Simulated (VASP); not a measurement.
**TiSi2 under strain**

How does the pressure of TiSi2 answer to a change of volume? The bands are shown for each cell. All runs use PBEsol. Left out of this account: 1 further run (self-consistent run: a reference on another mesh). The start is a computed cell from the Materials Project.

Main program and level: VASP 6.6.1; PBEsol; plane waves and PAW (Ti_sv, Si).

Most raw output is cut from this account.

## (1) The starting structure

The structure is orthorhombic, space group Cmcm (No. 63). Conventional cell: a = 3.530 Å, b = 13.519 Å, c = 3.565 Å, α = 90.00°, β = 90.00°, γ = 90.00°. Nearest to Ti lie 10 Si at 2.58 to 2.81 Å. Nearest to Si lie 2 Si at 2.38 Å and 6 Ti at 2.58 to 2.81 Å. Nearest to Si lie 4 Si at 2.51 Å and 4 Ti at 2.66 to 2.67 Å. Farther neighbours are not listed.

## (2) Bands, cell as listed

Levels along the symmetry lines show where the bands peak and cross; KPOINTS_OPT computes them in the converged potential. PBEsol restores the gradient expansion of exchange and is tuned for the cells of solids.

File INCAR:

```
SYSTEM = TiSi2
PREC = Accurate
ENCUT = 400
EDIFF = 1E-06
NELM = 100
ISMEAR = -1
SIGMA = 0.05
LREAL = .FALSE.
ALGO = Normal
GGA = PS
NBANDS = 36
LASPH = .TRUE.
LORBIT = 11
LWAVE = .FALSE.
LCHARG = .FALSE.
KPAR = 4
```

File POSCAR:

```
TiSi2
1.0
    1.7651050250     -6.7592815350      0.0000000000
    1.7651050250      6.7592815350      0.0000000000
    0.0000000000      0.0000000000      3.5651739700
Ti Si
2 4
Direct
    0.8968819200      0.1031180800      0.7500000000
    0.1031180800      0.8968819200      0.2500000000
    0.5582514500      0.4417485500      0.7500000000
    0.4417485500      0.5582514500      0.2500000000
    0.2496851800      0.7503148200      0.7500000000
    0.7503148200      0.2496851800      0.2500000000
```

File KPOINTS:

```
Automatic mesh
0
Gamma
9 9 9
0 0 0
```

File KPOINTS_OPT:

```
Line mode
16
Line-mode
Reciprocal
  0.00000000   0.00000000   0.00000000 GAMMA
  0.26704826   0.26704826   0.00000000 X

  0.26704826   0.26704826   0.00000000 X
  0.00000000   0.50000000   0.00000000 S

  0.00000000   0.50000000   0.00000000 S
  0.00000000   0.50000000   0.50000000 R

  0.00000000   0.50000000   0.50000000 R
  0.26704826   0.26704826   0.50000000 A

  0.26704826   0.26704826   0.50000000 A
  0.00000000   0.00000000   0.50000000 Z

  0.00000000   0.00000000   0.50000000 Z
  0.00000000   0.00000000   0.00000000 GAMMA

  0.00000000   0.00000000   0.00000000 GAMMA
 -0.50000000   0.50000000   0.00000000 Y

 -0.50000000   0.50000000   0.00000000 Y
 -0.26704826   0.73295174   0.00000000 X1

 -0.26704826   0.73295174   0.00000000 X1
 -0.26704826   0.73295174   0.50000000 A1

 -0.26704826   0.73295174   0.50000000 A1
 -0.50000000   0.50000000   0.50000000 T

 -0.50000000   0.50000000   0.50000000 T
 -0.50000000   0.50000000   0.00000000 Y

  0.00000000   0.00000000   0.50000000 Z
 -0.50000000   0.50000000   0.50000000 T
```

PAW data sets: Ti_sv and Si (PBE family, release 64).

Command:

```
$ mpirun -np 4 vasp_std
```

It took 5.1 min on 4 MPI ranks of AMD EPYC 7R43, shared host; peak memory 1.7 GiB.

The PAW data sets were made with PBE, which is usual practice but a small mismatch for other functionals. At this level the cell is under a tension of 2.2 GPa, so at these settings it is away from equilibrium.

Numbers from this step:

* SCF cycles: 14
* electrons: 40
* bands: 36
* irreducible k-points: 125
* symmetry operations: 8
* free energy (TOTEN): -43.68 eV
* energy at zero smearing: -43.67 eV
* Fermi energy: 10.48 eV
* pressure: -2.247 GPa
* metallic: yes

The electronic bands at the labelled points (eV, zero at the Fermi level; # counts the bands kept):

| point | #9 | #10 | #11 | #12 | #13 | #14 | #15 | #16 |
| --- | --- | --- | --- | --- | --- | --- | --- | --- |
| Γ | -2.19 | -2.09 | -2.08 | 0.46 | 0.71 | 0.81 | 0.87 | 1.34 |
| 0.47 of the way | -2.33 | -1.61 | -1.36 | -0.57 | 0.72 | 0.78 | 1.00 | 1.10 |
| X | -1.75 | -1.14 | -0.81 | -0.75 | -0.23 | 1.14 | 1.40 | 1.53 |
| 0.53 of the way | -1.69 | -1.33 | -0.74 | -0.73 | -0.34 | 1.15 | 1.56 | 1.59 |
| S | -1.68 | -1.48 | -0.70 | -0.58 | -0.56 | 1.16 | 1.47 | 1.63 |
| 0.53 of the way | -3.61 | -2.78 | -1.82 | -1.80 | 0.89 | 1.16 | 1.67 | 1.87 |
| R | -3.23 | -3.23 | -2.46 | -2.46 | 1.73 | 1.73 | 1.85 | 1.85 |
| 0.53 of the way | -3.32 | -3.32 | -2.41 | -2.41 | 1.75 | 1.75 | 1.86 | 1.86 |
| A | -3.37 | -3.37 | -2.38 | -2.38 | 1.77 | 1.77 | 1.85 | 1.85 |
| 0.53 of the way | -2.87 | -2.87 | -1.37 | -1.37 | 0.50 | 0.50 | 1.74 | 1.74 |
| Z | -1.66 | -1.66 | -0.05 | -0.05 | 0.83 | 0.83 | 1.47 | 1.47 |
| 0.53 of the way | -1.96 | -1.88 | -0.65 | -0.34 | 0.22 | 0.36 | 1.40 | 1.71 |
| Γ | -2.19 | -2.09 | -2.08 | 0.46 | 0.71 | 0.81 | 0.87 | 1.34 |
| 0.47 of the way | -2.38 | -2.03 | -1.32 | 0.42 | 0.68 | 0.81 | 0.86 | 0.95 |
| Y | -2.56 | -1.95 | -1.21 | 0.38 | 0.63 | 0.73 | 0.91 | 1.13 |
| 0.47 of the way | -2.69 | -1.61 | -0.35 | -0.18 | 0.02 | 0.18 | 1.08 | 1.75 |
| X1 | -1.75 | -1.14 | -0.81 | -0.75 | -0.23 | 1.14 | 1.40 | 1.53 |
| 0.47 of the way | -2.93 | -2.91 | -1.77 | -1.56 | 0.75 | 1.24 | 1.64 | 1.85 |
| A1 | -3.37 | -3.37 | -2.38 | -2.38 | 1.77 | 1.77 | 1.85 | 1.85 |
| 0.47 of the way | -3.06 | -3.06 | -2.44 | -2.44 | 1.69 | 1.69 | 1.78 | 1.78 |
| T | -2.05 | -2.05 | -0.89 | -0.89 | 0.45 | 0.45 | 1.64 | 1.64 |
| 0.47 of the way | -2.09 | -1.85 | -1.13 | -0.32 | 0.43 | 0.73 | 0.98 | 1.44 |
| Y | -2.56 | -1.95 | -1.21 | 0.38 | 0.63 | 0.73 | 0.91 | 1.13 |
| jump to Z | -1.66 | -1.66 | -0.05 | -0.05 | 0.83 | 0.83 | 1.47 | 1.47 |
| 0.47 of the way | -2.12 | -2.12 | -0.47 | -0.47 | 0.61 | 0.61 | 1.63 | 1.63 |
| T | -2.05 | -2.05 | -0.89 | -0.89 | 0.45 | 0.45 | 1.64 | 1.64 |

Of the projections kept (Ti, Si), the largest for each band there; the rest of the weight can lie on other orbitals:

| point | #9 | #10 | #11 | #12 | #13 | #14 | #15 | #16 |
| --- | --- | --- | --- | --- | --- | --- | --- | --- |
| Γ | Ti 0.84 | Ti 0.58 | Si 0.52 | Ti 1.00 | Si 0.75 | Ti 1.00 | Ti 0.99 | Ti 0.59 |
| X | Ti 0.63 | Ti 0.78 | Ti 0.90 | Ti 0.78 | Ti 0.76 | Ti 0.50 | Ti 0.55 | Ti 0.96 |
| S | Ti 0.69 | Ti 0.64 | Ti 0.91 | Ti 0.54 | Ti 0.88 | Si 0.61 | Si 0.76 | Ti 0.95 |
| R | Si 0.58 | Si 0.58 | Ti 0.64 | Ti 0.64 | Ti 0.97 | Ti 0.97 | Ti 0.99 | Ti 0.99 |
| A | Si 0.62 | Si 0.62 | Ti 0.64 | Ti 0.64 | Ti 0.98 | Ti 0.98 | Ti 0.99 | Ti 0.99 |
| Z | Ti 0.85 | Ti 0.85 | Ti 0.76 | Ti 0.76 | Ti 0.52 | Ti 0.52 | Ti 0.62 | Ti 0.62 |

Force by atom:

| atom | x (eV/Å) | y (eV/Å) | z (eV/Å) | size |
| --- | --- | --- | --- | --- |
| Ti1 | 0.000 | -0.017 | 0.000 | 0.017 |
| Ti2 | 0.000 | 0.017 | 0.000 | 0.017 |
| Si3 | 0.000 | -0.195 | 0.000 | 0.195 |
| Si4 | 0.000 | 0.195 | 0.000 | 0.195 |
| Si5 | 0.000 | 0.004 | 0.000 | 0.004 |
| Si6 | 0.000 | -0.004 | 0.000 | 0.004 |

There is no gap at this level.

## (3) Bands, volume times 1.04

The cell is expanded evenly, with fractional positions held.

INCAR is that of step 2.

Changes to POSCAR since step 2:

```diff
@@ -2,5 +2,5 @@
 1.0
-    1.7651050250     -6.7592815350      0.0000000000
-    1.7651050250      6.7592815350      0.0000000000
-    0.0000000000      0.0000000000      3.5651739700
+    1.7883327548     -6.8482296503      0.0000000000
+    1.7883327548      6.8482296503      0.0000000000
+    0.0000000000      0.0000000000      3.6120895340
 Ti Si
```

KPOINTS is that of step 2.

KPOINTS_OPT is that of step 2.

Command:

```
$ mpirun -np 4 vasp_std
```

Run time: 5 min. Hardware: 4 MPI ranks; peak memory 1.8 GiB; 16 min of CPU time.

Numbers from this step:

* free energy (TOTEN): -43.58 eV
* energy at zero smearing: -43.58 eV
* Fermi energy: 9.992 eV
* pressure: -7.272 GPa

Electronic bands along the path, in eV, zero at the Fermi level; # counts the bands kept:

| point | #9 | #10 | #11 | #12 | #13 | #14 | #15 | #16 |
| --- | --- | --- | --- | --- | --- | --- | --- | --- |
| Γ | -2.08 | -2.08 | -2.05 | 0.44 | 0.54 | 0.78 | 0.84 | 1.30 |
| 0.47 of the way | -2.23 | -1.59 | -1.29 | -0.54 | 0.61 | 0.75 | 0.96 | 1.05 |
| X | -1.67 | -1.10 | -0.75 | -0.70 | -0.23 | 1.03 | 1.37 | 1.44 |
| 0.47 of the way | -1.62 | -1.26 | -0.71 | -0.69 | -0.30 | 1.03 | 1.47 | 1.51 |
| S | -1.61 | -1.45 | -0.65 | -0.56 | -0.53 | 1.04 | 1.35 | 1.53 |
| 0.47 of the way | -3.33 | -2.60 | -1.68 | -1.54 | 0.72 | 1.05 | 1.55 | 1.76 |
| R | -3.16 | -3.16 | -2.37 | -2.37 | 1.64 | 1.64 | 1.75 | 1.75 |
| 0.47 of the way | -3.23 | -3.23 | -2.32 | -2.32 | 1.65 | 1.65 | 1.75 | 1.75 |
| A | -3.30 | -3.30 | -2.29 | -2.29 | 1.68 | 1.68 | 1.75 | 1.75 |
| 0.47 of the way | -3.04 | -3.04 | -1.49 | -1.49 | 0.60 | 0.60 | 1.66 | 1.66 |
| Z | -1.57 | -1.57 | -0.05 | -0.05 | 0.78 | 0.78 | 1.43 | 1.43 |
| 0.53 of the way | -1.86 | -1.82 | -0.64 | -0.33 | 0.23 | 0.35 | 1.31 | 1.58 |
| Γ | -2.08 | -2.08 | -2.05 | 0.44 | 0.54 | 0.78 | 0.84 | 1.30 |
| 0.47 of the way | -2.25 | -1.99 | -1.28 | 0.41 | 0.51 | 0.79 | 0.82 | 0.91 |
| Y | -2.44 | -1.92 | -1.16 | 0.37 | 0.61 | 0.71 | 0.86 | 0.94 |
| 0.47 of the way | -2.60 | -1.56 | -0.32 | -0.15 | 0.01 | 0.18 | 0.98 | 1.68 |
| X1 | -1.67 | -1.10 | -0.75 | -0.70 | -0.23 | 1.03 | 1.37 | 1.44 |
| 0.47 of the way | -2.85 | -2.83 | -1.71 | -1.50 | 0.72 | 1.18 | 1.55 | 1.72 |
| A1 | -3.30 | -3.30 | -2.29 | -2.29 | 1.68 | 1.68 | 1.75 | 1.75 |
| 0.47 of the way | -2.98 | -2.98 | -2.37 | -2.37 | 1.60 | 1.60 | 1.69 | 1.69 |
| T | -1.98 | -1.98 | -0.85 | -0.85 | 0.40 | 0.40 | 1.55 | 1.55 |
| 0.47 of the way | -2.03 | -1.77 | -1.09 | -0.36 | 0.42 | 0.70 | 0.91 | 1.38 |
| Y | -2.44 | -1.92 | -1.16 | 0.37 | 0.61 | 0.71 | 0.86 | 0.94 |
| jump to Z | -1.57 | -1.57 | -0.05 | -0.05 | 0.78 | 0.78 | 1.43 | 1.43 |
| 0.47 of the way | -2.03 | -2.03 | -0.45 | -0.45 | 0.55 | 0.55 | 1.53 | 1.53 |
| T | -1.98 | -1.98 | -0.85 | -0.85 | 0.40 | 0.40 | 1.55 | 1.55 |

Of the projections kept (Ti, Si), the largest for each band there; the rest of the weight can lie on other orbitals:

| point | #9 | #10 | #11 | #12 | #13 | #14 | #15 | #16 |
| --- | --- | --- | --- | --- | --- | --- | --- | --- |
| Γ | Ti 0.86 | Si 0.54 | Ti 0.57 | Ti 1.00 | Si 0.71 | Ti 1.00 | Ti 0.99 | Ti 0.81 |
| X | Ti 0.64 | Ti 0.78 | Ti 0.90 | Ti 0.78 | Ti 0.77 | Ti 0.51 | Ti 0.55 | Ti 0.96 |
| S | Ti 0.69 | Ti 0.63 | Ti 0.91 | Ti 0.55 | Ti 0.88 | Si 0.59 | Si 0.77 | Ti 0.96 |
| R | Si 0.58 | Si 0.58 | Ti 0.64 | Ti 0.64 | Ti 0.98 | Ti 0.98 | Ti 0.99 | Ti 0.99 |
| A | Si 0.62 | Si 0.62 | Ti 0.65 | Ti 0.65 | Ti 0.98 | Ti 0.98 | Ti 0.99 | Ti 0.99 |
| Z | Ti 0.85 | Ti 0.85 | Ti 0.76 | Ti 0.76 | Ti 0.53 | Ti 0.53 | Ti 0.63 | Ti 0.63 |

Force by atom:

| atom | x (eV/Å) | y (eV/Å) | z (eV/Å) | size |
| --- | --- | --- | --- | --- |
| Ti1 | 0.0000 | 0.0816 | 0.0000 | 0.0816 |
| Ti2 | 0.0000 | -0.0816 | 0.0000 | 0.0816 |
| Si3 | 0.0000 | -0.0698 | 0.0000 | 0.0698 |
| Si4 | 0.0000 | 0.0698 | 0.0000 | 0.0698 |
| Si5 | 0.0000 | -0.0049 | 0.0000 | 0.0049 |
| Si6 | 0.0000 | 0.0049 | 0.0000 | 0.0049 |

 The pressure is -7.27 GPa.

For the pressure, step 2 gave -2.25 GPa; this run, with cell volume +4.0 %, gives -7.27 GPa.

## (4) Bands, volume times 1.08

INCAR is that of step 3.

Changes to POSCAR since step 3:

```diff
@@ -2,5 +2,5 @@
 1.0
-    1.7883327548     -6.8482296503      0.0000000000
-    1.7883327548      6.8482296503      0.0000000000
-    0.0000000000      0.0000000000      3.6120895340
+    1.8109722817     -6.9349253050      0.0000000000
+    1.8109722817      6.9349253050      0.0000000000
+    0.0000000000      0.0000000000      3.6578170407
 Ti Si
```

KPOINTS is that of step 3.

KPOINTS_OPT is that of step 3.

Command:

```
$ mpirun -np 4 vasp_std
```

Wall time 4.7 min (4 MPI ranks); peak memory 1.9 GiB.

Numbers from this step:

```yaml
scf_cycles: 15
free_energy_toten: -43.39 eV
energy_at_zero_smearing: -43.38 eV
fermi_energy: 9.531 eV
pressure: -11.35 GPa
```

Electronic bands along the path, in eV, zero at the Fermi level; # counts the bands kept:

| point | #9 | #10 | #11 | #12 | #13 | #14 | #15 | #16 |
| --- | --- | --- | --- | --- | --- | --- | --- | --- |
| Γ | -2.07 | -2.00 | -1.97 | 0.39 | 0.43 | 0.74 | 0.82 | 1.26 |
| 0.47 of the way | -2.15 | -1.57 | -1.23 | -0.51 | 0.51 | 0.72 | 0.92 | 1.01 |
| X | -1.60 | -1.06 | -0.70 | -0.67 | -0.22 | 0.92 | 1.34 | 1.36 |
| 0.53 of the way | -1.55 | -1.25 | -0.66 | -0.63 | -0.32 | 0.92 | 1.35 | 1.42 |
| S | -1.53 | -1.41 | -0.60 | -0.53 | -0.50 | 0.93 | 1.25 | 1.45 |
| 0.53 of the way | -3.42 | -2.59 | -1.68 | -1.68 | 0.83 | 1.04 | 1.49 | 1.67 |
| R | -3.09 | -3.09 | -2.28 | -2.28 | 1.56 | 1.56 | 1.65 | 1.65 |
| 0.47 of the way | -3.16 | -3.16 | -2.24 | -2.24 | 1.57 | 1.57 | 1.66 | 1.66 |
| A | -3.23 | -3.23 | -2.20 | -2.20 | 1.59 | 1.59 | 1.65 | 1.65 |
| 0.53 of the way | -2.70 | -2.70 | -1.27 | -1.27 | 0.46 | 0.46 | 1.55 | 1.55 |
| Z | -1.49 | -1.49 | -0.05 | -0.05 | 0.73 | 0.73 | 1.39 | 1.39 |
| 0.53 of the way | -1.77 | -1.77 | -0.63 | -0.33 | 0.24 | 0.34 | 1.24 | 1.46 |
| Γ | -2.07 | -2.00 | -1.97 | 0.39 | 0.43 | 0.74 | 0.82 | 1.26 |
| 0.53 of the way | -2.18 | -1.94 | -1.18 | 0.39 | 0.39 | 0.75 | 0.79 | 0.82 |
| Y | -2.32 | -1.89 | -1.11 | 0.37 | 0.60 | 0.69 | 0.77 | 0.82 |
| 0.47 of the way | -2.52 | -1.52 | -0.30 | -0.13 | 0.01 | 0.17 | 0.88 | 1.62 |
| X1 | -1.60 | -1.06 | -0.70 | -0.67 | -0.22 | 0.92 | 1.34 | 1.36 |
| 0.53 of the way | -2.95 | -2.75 | -1.85 | -1.56 | 0.83 | 1.17 | 1.49 | 1.67 |
| A1 | -3.23 | -3.23 | -2.20 | -2.20 | 1.59 | 1.59 | 1.65 | 1.65 |
| 0.47 of the way | -2.89 | -2.89 | -2.29 | -2.29 | 1.52 | 1.52 | 1.60 | 1.60 |
| T | -1.91 | -1.91 | -0.80 | -0.80 | 0.34 | 0.34 | 1.47 | 1.47 |
| 0.47 of the way | -1.98 | -1.68 | -1.04 | -0.40 | 0.41 | 0.68 | 0.84 | 1.31 |
| Y | -2.32 | -1.89 | -1.11 | 0.37 | 0.60 | 0.69 | 0.77 | 0.82 |
| jump to Z | -1.49 | -1.49 | -0.05 | -0.05 | 0.73 | 0.73 | 1.39 | 1.39 |
| 0.53 of the way | -2.03 | -2.03 | -0.50 | -0.50 | 0.46 | 0.46 | 1.45 | 1.45 |
| T | -1.91 | -1.91 | -0.80 | -0.80 | 0.34 | 0.34 | 1.47 | 1.47 |

Of the projections kept (Ti, Si), the largest for each band there; the rest of the weight can lie on other orbitals:

| point | #9 | #10 | #11 | #12 | #13 | #14 | #15 | #16 |
| --- | --- | --- | --- | --- | --- | --- | --- | --- |
| Γ | Si 0.57 | Ti 0.57 | Ti 0.86 | Si 0.67 | Ti 1.00 | Ti 1.00 | Ti 0.99 | Ti 0.82 |
| X | Ti 0.65 | Ti 0.78 | Ti 0.90 | Ti 0.79 | Ti 0.77 | Ti 0.52 | Ti 0.56 | Ti 0.96 |
| S | Ti 0.70 | Ti 0.62 | Ti 0.91 | Ti 0.56 | Ti 0.88 | Si 0.58 | Si 0.77 | Ti 0.96 |
| R | Si 0.59 | Si 0.59 | Ti 0.65 | Ti 0.65 | Ti 0.98 | Ti 0.98 | Ti 0.99 | Ti 0.99 |
| A | Si 0.63 | Si 0.63 | Ti 0.65 | Ti 0.65 | Ti 0.99 | Ti 0.99 | Ti 0.99 | Ti 0.99 |
| Z | Ti 0.85 | Ti 0.85 | Ti 0.76 | Ti 0.76 | Ti 0.54 | Ti 0.54 | Ti 0.63 | Ti 0.63 |

Force by atom:

| atom | x (eV/Å) | y (eV/Å) | z (eV/Å) | size |
| --- | --- | --- | --- | --- |
| Ti1 | 0.000 | 0.167 | 0.000 | 0.167 |
| Ti2 | 0.000 | -0.167 | 0.000 | 0.167 |
| Si3 | 0.000 | 0.033 | 0.000 | 0.033 |
| Si4 | 0.000 | -0.033 | 0.000 | 0.033 |
| Si5 | 0.000 | -0.012 | 0.000 | 0.012 |
| Si6 | 0.000 | 0.012 | 0.000 | 0.012 |

 The pressure is -11.35 GPa.

For the pressure, step 2 gave -2.25 GPa; this run, with cell volume +8.0 %, gives -11.3 GPa.

## (5) Bands, sheared, principal strains -1.6, -0.2, +1.9 %

The cell is sheared at fixed volume, which lowers its symmetry.

INCAR is that of step 4.

Changes to POSCAR since step 4:

```diff
@@ -2,5 +2,5 @@
 1.0
-    1.8109722817     -6.9349253050      0.0000000000
-    1.8109722817      6.9349253050      0.0000000000
-    0.0000000000      0.0000000000      3.6578170407
+    1.7267840000     -6.7568930000     -0.0706020000
+    1.8234310000      6.7821310000      0.0975980000
+    0.0272640000      0.0443590000      3.5406600000
 Ti Si
```

KPOINTS is that of step 4.

File KPOINTS_OPT:

```
Line mode
16
Line-mode
Reciprocal
  0.00000000   0.00000000   0.50000000 X
  0.00000000   0.00000000   0.00000000 GAMMA

  0.00000000   0.00000000   0.00000000 GAMMA
  0.00000000   0.50000000   0.00000000 Y

  0.00000000   0.50000000   0.50000000 L
  0.00000000   0.00000000   0.00000000 GAMMA

  0.00000000   0.00000000   0.00000000 GAMMA
 -0.50000000   0.00000000   0.00000000 Z

 -0.50000000   0.00000000   0.50000000 N
  0.00000000   0.00000000   0.00000000 GAMMA

  0.00000000   0.00000000   0.00000000 GAMMA
 -0.50000000   0.50000000   0.00000000 M

 -0.50000000   0.50000000   0.50000000 R
  0.00000000   0.00000000   0.00000000 GAMMA
```

Command:

```
$ mpirun -np 4 vasp_std
```

It took 7.3 min on 4 MPI ranks; peak memory 3.8 GiB; 24 min of CPU time.

The path and its labels are those of the sheared lattice, so a letter need not mean the same point as in the unstrained cell.

This step gave:

- SCF cycles: 14
- irreducible k-points: 365
- symmetry operations: 2
- free energy (TOTEN): -43.64 eV
- energy at zero smearing: -43.63 eV
- Fermi energy: 10.48 eV
- pressure: -1.899 GPa

Electronic bands along the path, in eV, zero at the Fermi level; # counts the bands kept:

| point | #9 | #10 | #11 | #12 | #13 | #14 | #15 | #16 |
| --- | --- | --- | --- | --- | --- | --- | --- | --- |
| X | -1.72 | -1.65 | -0.18 | -0.02 | 0.67 | 0.94 | 1.38 | 1.42 |
| 0.47 of the way | -1.92 | -1.86 | -0.49 | -0.35 | 0.17 | 0.30 | 1.34 | 1.80 |
| Γ | -2.20 | -2.20 | -2.09 | 0.45 | 0.69 | 0.80 | 0.91 | 1.28 |
| 0.53 of the way | -2.33 | -1.41 | -1.20 | -0.57 | 0.50 | 0.71 | 0.92 | 1.36 |
| Y | -1.60 | -1.46 | -0.67 | -0.57 | -0.50 | 1.25 | 1.54 | 1.57 |
| jump to L | -3.38 | -3.22 | -2.45 | -2.42 | 1.70 | 1.71 | 1.84 | 1.85 |
| 0.47 of the way | -2.33 | -2.28 | -1.66 | -1.29 | 0.40 | 0.92 | 1.62 | 1.70 |
| Γ | -2.20 | -2.20 | -2.09 | 0.45 | 0.69 | 0.80 | 0.91 | 1.28 |
| 0.53 of the way | -2.33 | -1.42 | -1.18 | -0.58 | 0.46 | 0.75 | 0.86 | 1.37 |
| Z | -1.65 | -1.53 | -0.67 | -0.56 | -0.48 | 1.21 | 1.54 | 1.56 |
| jump to N | -3.26 | -3.14 | -2.55 | -2.39 | 1.69 | 1.74 | 1.85 | 1.85 |
| 0.53 of the way | -2.25 | -1.92 | -1.29 | -1.17 | 0.61 | 0.77 | 1.52 | 1.80 |
| Γ | -2.20 | -2.20 | -2.09 | 0.45 | 0.69 | 0.80 | 0.91 | 1.28 |
| 0.53 of the way | -2.39 | -2.10 | -1.27 | 0.41 | 0.64 | 0.78 | 0.88 | 0.94 |
| M | -2.52 | -2.04 | -1.20 | 0.38 | 0.59 | 0.71 | 0.90 | 1.15 |
| jump to R | -2.13 | -2.10 | -0.97 | -0.91 | 0.38 | 0.44 | 1.65 | 1.75 |
| 0.53 of the way | -2.20 | -1.78 | -0.72 | -0.24 | 0.15 | 0.39 | 1.35 | 1.49 |
| Γ | -2.20 | -2.20 | -2.09 | 0.45 | 0.69 | 0.80 | 0.91 | 1.28 |

Of the projections kept (Ti, Si), the largest for each band there; the rest of the weight can lie on other orbitals:

| point | #9 | #10 | #11 | #12 | #13 | #14 | #15 | #16 |
| --- | --- | --- | --- | --- | --- | --- | --- | --- |
| X | Ti 0.84 | Ti 0.85 | Ti 0.75 | Ti 0.74 | Si 0.51 | Ti 0.55 | Ti 0.64 | Ti 0.64 |
| Γ | Ti 0.82 | Ti 0.55 | Ti 0.50 | Ti 1.00 | Si 0.60 | Ti 1.00 | Ti 0.90 | Ti 0.77 |
| Y | Ti 0.69 | Ti 0.65 | Ti 0.91 | Ti 0.87 | Ti 0.55 | Si 0.57 | Si 0.76 | Ti 0.94 |
| L | Si 0.59 | Si 0.55 | Ti 0.64 | Ti 0.64 | Ti 0.97 | Ti 0.97 | Ti 0.99 | Ti 0.99 |
| Γ | Ti 0.82 | Ti 0.55 | Ti 0.50 | Ti 1.00 | Si 0.60 | Ti 1.00 | Ti 0.90 | Ti 0.77 |
| Z | Ti 0.69 | Ti 0.64 | Ti 0.91 | Ti 0.55 | Ti 0.88 | Si 0.52 | Si 0.73 | Ti 0.93 |

Force by atom:

| atom | x (eV/Å) | y (eV/Å) | z (eV/Å) | size |
| --- | --- | --- | --- | --- |
| Ti1 | -0.003 | -0.030 | 0.082 | 0.087 |
| Ti2 | 0.003 | 0.030 | -0.082 | 0.087 |
| Si3 | -0.024 | -0.251 | 0.171 | 0.305 |
| Si4 | 0.024 | 0.251 | -0.171 | 0.305 |
| Si5 | -0.008 | -0.028 | 0.014 | 0.033 |
| Si6 | 0.008 | 0.028 | -0.014 | 0.033 |

 The pressure is -1.90 GPa, and the symmetry operations fall from 8 to 2.

(Continued in part 2 of 2.)

[Lines on the potential files, build, host, timing and source positions are cut from VASP's logs without a mark.]

[Logs are printed without paths, hosts, clocks, repeated set-up lines and the standing remarks that a program may print on its own settings, such as how far it seeks lower states.]

[Hosts, paths, dates, database ids (printed as entryN), source tags and the programs' standing remarks are cut or masked in the printed files.]

[A measured line is paired with the nearest computed mode of its activity, which favours agreement.]

[In band tables of VASP the shares of atoms and orbitals are scaled to a sum of 1 inside the atoms' spheres.]
